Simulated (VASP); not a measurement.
# Li (Fm-3m) in VASP: a series of runs

One crystal, Li, is run at these levels: PBEsol; tasks: single point, relaxation of cell and atoms.

Program: VASP 6.6.1. These are calculated values, not measurements. Logs are shortened: lines on timing, memory, paths and dates and some standing lists are left out, and cuts for length are marked.

## 1. The cell of the first run

Symmetry: Fm-3m, No. 225, cubic system. The conventional cell has a = 4.034 Å, b = 4.034 Å, c = 4.034 Å, α = 90.00°, β = 90.00°, γ = 90.00°. Li (site symmetry m-3m) is surrounded by 12 Li at 2.85 Å.

This isn't the form of Li at room conditions, which is bcc.

## 2. Single point, PBEsol (cell relaxed at 4 GPa)

INCAR

```
SYSTEM = Li
  ALGO = Normal
  EDIFF = 1E-7
  ENCUT = 520
  GGA = PS
  ISIF = 2
  ISMEAR = -1
  LASPH = .True.
  LCHARG = .False.
  LREAL = .False.
  LWAVE = .False.
  NBANDS = 8
  NELM = 80
  PREC = Accurate
  SIGMA = 0.05
```

KPOINTS

```
k-points
0
Gamma
  22 22 22
  0 0 0
```

POSCAR

```
Li
1.0
    0.0000000000      2.0170197546      2.0170197546
    2.0170197546      0.0000000000      2.0170197546
    2.0170197546      2.0170197546      0.0000000000
Li
1
Direct
    0.0000000000      0.0000000000      0.0000000000
```

Potentials or basis: VASP PAW PBE potentials, release 64 (Li_sv).

On the command line:

```bash
cat potpaw_PBE.64/Li_sv/POTCAR > POTCAR
mpirun -np 1 vasp_std > vasp.out
```

OUTCAR:

```text
SYSTEM = Li
   EDIFF = 1E-7
   ENCUT = 520
   GGA = PS
   ISIF = 2
   ISMEAR = -1
   LASPH = .True.
   LREAL = .False.
   NELM = 80
   PREC = Accurate

 ion  position               nearest neighbor table
   1  0.000  0.000  0.000-

  LATTYP: Found a face centered cubic cell.
 ALAT       =     4.0340395092

  Lattice vectors:

 A1 = (   0.0000000000,   2.0170197546,   2.0170197546)
 A2 = (   2.0170197546,   0.0000000000,   2.0170197546)
 A3 = (   2.0170197546,   2.0170197546,   0.0000000000)

Analysis of symmetry for initial positions (statically):
=====================================================================
 Subroutine PRICEL returns:
 Original cell was already a primitive cell.

 Routine SETGRP: Setting up the symmetry group for a
 face centered cubic supercell.

 Subroutine GETGRP returns: Found 48 space group operations
 (whereof 48 operations were pure point group operations)
 out of a pool of 48 trial point group operations.

The static configuration has the point symmetry O_h .

Analysis of symmetry for dynamics (positions and initial velocities):
=====================================================================
 Subroutine PRICEL returns:
 Original cell was already a primitive cell.

 Routine SETGRP: Setting up the symmetry group for a
 face centered cubic supercell.

 Subroutine GETGRP returns: Found 48 space group operations
 (whereof 48 operations were pure point group operations)
 out of a pool of 48 trial point group operations.

The dynamic configuration has the point symmetry O_h .

 Subroutine INISYM returns: Found 48 space group operations
 (whereof 48 operations are pure point group operations),
 and found     1 'primitive' translations

----------------------------------------------------------------------------------------

                                     Primitive cell

  volume of cell :      16.4120

  direct lattice vectors                    reciprocal lattice vectors
     0.000000000  2.017019755  2.017019755    -0.247890482  0.247890482  0.247890482
     2.017019755  0.000000000  2.017019755     0.247890482 -0.247890482  0.247890482
     2.017019755  2.017019755  0.000000000     0.247890482  0.247890482 -0.247890482

  length of vectors
     2.852496693  2.852496693  2.852496693     0.429358910  0.429358910  0.429358910

  position of ions in fractional coordinates (direct lattice)
     0.000000000  0.000000000  0.000000000

[... 76 lines left out ...]
   LREAL  =      F    real-space projection
   EDIFFG = 0.1E-05   stopping-criterion for IOM
   NSW    =      0    number of steps for IOM
   IBRION =     -1    ionic relax: 0-MD 1-quasi-New 2-CG
   NFREE  =      0    steps in history (QN), initial steepest desc. (CG)
   ISIF   =      2    stress and relaxation
   ISYM   =      2    0-nonsym 1-usesym 2-fastsym
   POTIM  = 0.5000    time-step for ionic-motion
   TEBEG  =    0.0;   TEEND  =   0.0 temperature during run
   PSTRESS=    0.0 pullay stress
   NELECT =       3.0000    total number of electrons
   NUPDOWN=      -1.0000    fix difference up-down
   EMIN   =  10.00;   EMAX   =-10.00  energy-range for DOS
   EFERMI =   0.00;   METHOD = LEGACY
   ISMEAR =    -1;   SIGMA  =   0.05  broadening in eV -4-tet -1-fermi 0-gaus
   EFERMI_NEDOS =   21; number of points for ismear=-14 and -15
   IALGO  =     38    algorithm
   IMIX   =      4    mixing-type and parameters
     AMIX     =   0.40;   BMIX     =  1.00
     AMIX_MAG =   1.60;   BMIX_MAG =  1.00
  volume/ion in A,a.u.               =      16.41       110.75
  Fermi-wavevector in a.u.,A,eV,Ry     =   0.929099  1.755742 11.744876  0.863224
  Thomas-Fermi vector in A             =   2.055345
   LORBIT       =      0    0 simple, 1 ext, 2 COOP (PROOUT), +10 PAW based schemes
   GGA     = PS    functional components
   LHFCALC =     F    Hartree Fock is set to
   AEXX    =    0.0000 exact exchange contribution
   IVDW    =     0    specifies the selected vdW correction
   LEPSILON=     F    determine dielectric tensor
   LRPA    =     F    only Hartree local field effects (RPA)
 non-spin polarized calculation
  energy-cutoff  :      520.00
  volume of cell :       16.41
 maximum number of plane-waves:       459
 NGX is ok and might be reduce to    24
   NGX = 11   NGY = 11   NGZ = 11

 number of electron       2.9999995 magnetization

 Free energy of the ion-electron system (eV)
  ---------------------------------------------------
  ext. energy  EPLUGINS =         0.00000000
  ---------------------------------------------------
  free energy    TOTEN  =        -1.92773742 eV

  energy without entropy =       -1.92407060  energy(sigma->0) =       -1.92590401

 E-fermi :   1.2789     XC(G=0):  -7.5544

 val. band max:        1.2483511331   @ k =   0.5000   0.0909   0.0000
 cond. band min:       1.2980357320   @ k =  -0.4545   0.0909   0.0455
 fundamental gap:      0.0496845989
 Fermi energy:         1.2789387147

 k-point     1 :       0.0000    0.0000    0.0000
  band No.  band energies     occupation
      1     -44.3090      2.00000
      2      -2.5395      2.00000
      3      17.9047      0.00000
      4      17.9047      0.00000
      5      17.9047      0.00000
      6      22.1290      0.00000
      7      22.1290      0.00000
      8      22.1290      0.00000
[... 243 lines left out ...]
 k-point    24 :      -0.4545    0.0455    0.0000
  band No.  band energies     occupation
      1     -44.2656      2.00000
      2       1.1026      1.94288
      3       5.1166      0.00000
      4      15.5027      0.00000
      5      15.8083      0.00000
      6      19.3133      0.00000
      7      20.4337      0.00000
      8      22.3364      0.00000

 [... further k-points ...]

------------------------ aborting loop because EDIFF is reached ----------------------------------------

  FORCE on cell =-STRESS in cart. coord.  units (eV):
  Direction    XX          YY          ZZ          XY          YZ          ZX
  --------------------------------------------------------------------------------------
  -------------------------------------------------------------------------------------
  Total        0.3927400      0.3927400      0.3927400      0.0000000      0.0000000      0.0000000
  in kB       38.3402786     38.3402786     38.3402786      0.0000000      0.0000000      0.0000000
  external PRESSURE =      38.3402786 kB  Pullay stress =       0.0000000 kB

 VOLUME and BASIS-vectors are now :
 -----------------------------------------------------------------------------
  energy-cutoff  :      520.00
  volume of cell :       16.41
      direct lattice vectors                 reciprocal lattice vectors
     0.000000000  2.017019755  2.017019755    -0.247890482  0.247890482  0.247890482
     2.017019755  0.000000000  2.017019755     0.247890482 -0.247890482  0.247890482
     2.017019755  2.017019755  0.000000000     0.247890482  0.247890482 -0.247890482

 POSITION                                       TOTAL-FORCE (eV/Angst)
 -----------------------------------------------------------------------------------
      0.00000      0.00000      0.00000         0.000000      0.000000      0.000000
 -----------------------------------------------------------------------------------
    total drift:                               -0.000000      0.000000     -0.000000

  FREE ENERGIE OF THE ION-ELECTRON SYSTEM (eV)
  ---------------------------------------------------
  free  energy   TOTEN  =        -1.9277374176 eV

  energy  without entropy=       -1.9240706033  energy(sigma->0) =       -1.92590401
```

OSZICAR:

```text
N       E                     dE             d eps       ncg     rms          rms(c)
DAV:   1    -0.247452431207E+00   -0.24745E+00   -0.74836E+02  5320   0.269E+02
DAV:   2    -0.191152124007E+01   -0.16641E+01   -0.16060E+01  7744   0.336E+01
DAV:   3    -0.192809454601E+01   -0.16573E-01   -0.16568E-01  5960   0.272E+00
DAV:   4    -0.192827661471E+01   -0.18207E-03   -0.18207E-03  8312   0.220E-01
DAV:   5    -0.192827712192E+01   -0.50722E-06   -0.50731E-06  6184   0.651E-03    0.242E-01
DAV:   6    -0.192765204896E+01    0.62507E-03   -0.10134E-03  6128   0.147E-01    0.143E-01
DAV:   7    -0.192772647990E+01   -0.74431E-04   -0.25469E-03  5512   0.238E-01    0.433E-02
DAV:   8    -0.192773998102E+01   -0.13501E-04   -0.90825E-05  7056   0.819E-02    0.201E-03
DAV:   9    -0.192773836036E+01    0.16207E-05   -0.18123E-06  7144   0.105E-02    0.645E-04
DAV:  10    -0.192773740633E+01    0.95403E-06   -0.98462E-08  6992   0.228E-03    0.471E-04
DAV:  11    -0.192773741763E+01   -0.11307E-07   -0.81513E-09  3624   0.772E-04
   1 F= -.19277374E+01 E0= -.19259040E+01  d E =-.366681E-02
```

Wall time 17 s (1 thread of Intel Xeon 6975P-C (Granite Rapids), shared host); peak memory 0.15 GiB.

What came out:

```
Free energy            : -1.9277 eV
Band gap on the k mesh : none (metal or under the smearing width)
```

Caveat: the cutoff is under 1.25 times the usual one of these potentials, so pressure, stress and relaxed cells hold a basis-set (Pulay) error; the PAW data sets were made with another functional, which shifts forces and pressure a little.

## 3. Single point, PBEsol (cell relaxed at 2 GPa)

INCAR

```
ALGO = Normal
EDIFF = 1E-6
ENCUT = 520
GGA = PS
ISIF = 2
ISMEAR = -1
LASPH = T
LCHARG = F
LREAL = F
LWAVE = F
NBANDS = 8
NELM = 60
PREC = Accurate
SIGMA = 0.05
```

KPOINTS

```
k-points
0
Gamma
  22 22 22
```

POSCAR

```
Li
1.0
    0.0000000000      2.0763190682      2.0763190682
    2.0763190682      0.0000000000      2.0763190682
    2.0763190682      2.0763190682      0.0000000000
Li
1
Direct
    0.0000000000      0.0000000000      0.0000000000
```

Potentials or basis: VASP PAW PBE potentials, release 64 (Li_sv).

On the command line:

```bash
cat potpaw_PBE.64/Li_sv/POTCAR > POTCAR
mpirun -np 1 vasp_std > vasp.out
```

It took 17 s on 1 thread of Intel Xeon 6975P-C (Granite Rapids), shared host; peak memory 0.16 GiB.

It converged, with:

```
Free energy            : -1.9556 eV
Band gap on the k mesh : none (metal or under the smearing width)
```

Levels at points of the mesh, in eV from the Fermi level:
```csv
k point,band 1,band 2,band 3,band 4,band 5,band 6,band 7
"(0.00, 0.00, 0.00)",-45.72,-3.72,15.66,15.66,15.66,19.72,19.72
"(0.50, 0.00, 0.00)",-45.69,-0.09,3.35,13.77,13.77,17.91,17.91
"(0.50, 0.50, 0.00)",-45.68,1.61,5.17,9.15,9.15,11.44,17.14
```

Caveat: the cutoff is under 1.25 times the usual one of these potentials, so pressure, stress and relaxed cells hold a basis-set (Pulay) error; the PAW data sets were made with another functional, which shifts forces and pressure a little.

## 4. Single point, PBEsol (cell relaxed at 1 GPa)

INCAR

```
PREC = Accurate ; ENCUT = 520
EDIFF = 1E-6 ; ISMEAR = -1
SIGMA = 0.05 ; LREAL = F
LASPH = T ; NELM = 60
ALGO = Normal ; ISIF = 2
LWAVE = F ; LCHARG = T
GGA = PS ; LELF = T
LVHAR = T ; NBANDS = 8
```

KPOINTS

```
regular mesh
0
Gamma
  22 22 22
```

POSCAR

```
Li
1.0
    0.0000000000      2.1125113152      2.1125113152
    2.1125113152      0.0000000000      2.1125113152
    2.1125113152      2.1125113152      0.0000000000
Li
1
Direct
    0.0000000000      0.0000000000      0.0000000000
```

On the command line:

```bash
cat potpaw_PBE.64/Li_sv/POTCAR > POTCAR
mpirun -np 1 vasp_std > vasp.out
```

It took 18 s on 1 thread of Intel Xeon 6975P-C (Granite Rapids), shared host; peak memory 0.15 GiB.

The run converged. Its results:

- Free energy: -1.9649 eV
- Band gap on the k mesh: none (metal or under the smearing width)

Levels at points of the mesh, in eV from the Fermi level:
| k point | band 1 | band 2 | band 3 | band 4 | band 5 |
| --- | --- | --- | --- | --- | --- |
| (0.00, 0.00, 0.00) | -45.80 | -3.66 | 15.10 | 15.10 | 15.10 |
| (0.50, 0.00, 0.00) | -45.78 | -0.06 | 3.17 | 13.28 | 13.29 |
| (0.50, 0.50, 0.00) | -45.77 | 1.57 | 4.97 | 8.84 | 8.84 |

Caveat: the cutoff is under 1.25 times the usual one of these potentials, so pressure, stress and relaxed cells hold a basis-set (Pulay) error; the PAW data sets were made with another functional, which shifts forces and pressure a little.

## 5. Single point, PBEsol (cell and atoms relaxed by PAW)

INCAR

```
SYSTEM = Li
  PREC = Accurate
  ENCUT = 520
  EDIFF = 1E-6
  ISMEAR = -1
  SIGMA = 0.05
  LREAL = .FALSE.
  LASPH = .TRUE.
  NELM = 60
  ALGO = Normal
  ISIF = 2
  LWAVE = .FALSE.
  LCHARG = .FALSE.
  GGA = PS
  NBANDS = 8
```

KPOINTS

```
regular mesh
0
G
  22 22 22
  0 0 0
```

POSCAR

```
Li
1.0
    0.0000000000      2.1593736381      2.1593736381
    2.1593736381      0.0000000000      2.1593736381
    2.1593736381      2.1593736381      0.0000000000
Li
1
Direct
    0.0000000000      0.0000000000      0.0000000000
```

On the command line:

```bash
cat potpaw_PBE.64/Li_sv/POTCAR > POTCAR
mpirun -np 1 vasp_std > vasp.out
```

Wall time 13 s (1 thread of Intel Xeon 6975P-C (Granite Rapids), shared host); peak memory 0.15 GiB.

It converged, with:

```
Free energy            : -1.9694 eV
Band gap on the k mesh : none (metal or under the smearing width)
```

Levels at points of the mesh, in eV from the Fermi level:
| k point | band 1 | band 2 | band 3 | band 4 | band 5 | band 6 |
| --- | --- | --- | --- | --- | --- | --- |
| (0.00, 0.00, 0.00) | -45.91 | -3.58 | 14.43 | 14.43 | 14.43 | 18.28 |
| (0.50, 0.00, 0.00) | -45.89 | -0.03 | 2.94 | 12.69 | 12.69 | 16.62 |
| (0.50, 0.50, 0.00) | -45.89 | 1.52 | 4.72 | 8.47 | 8.47 | 10.65 |

Caveat: the cutoff is under 1.25 times the usual one of these potentials, so pressure, stress and relaxed cells hold a basis-set (Pulay) error; the PAW data sets were made with another functional, which shifts forces and pressure a little.

(Part 1 of 2 ends here.)
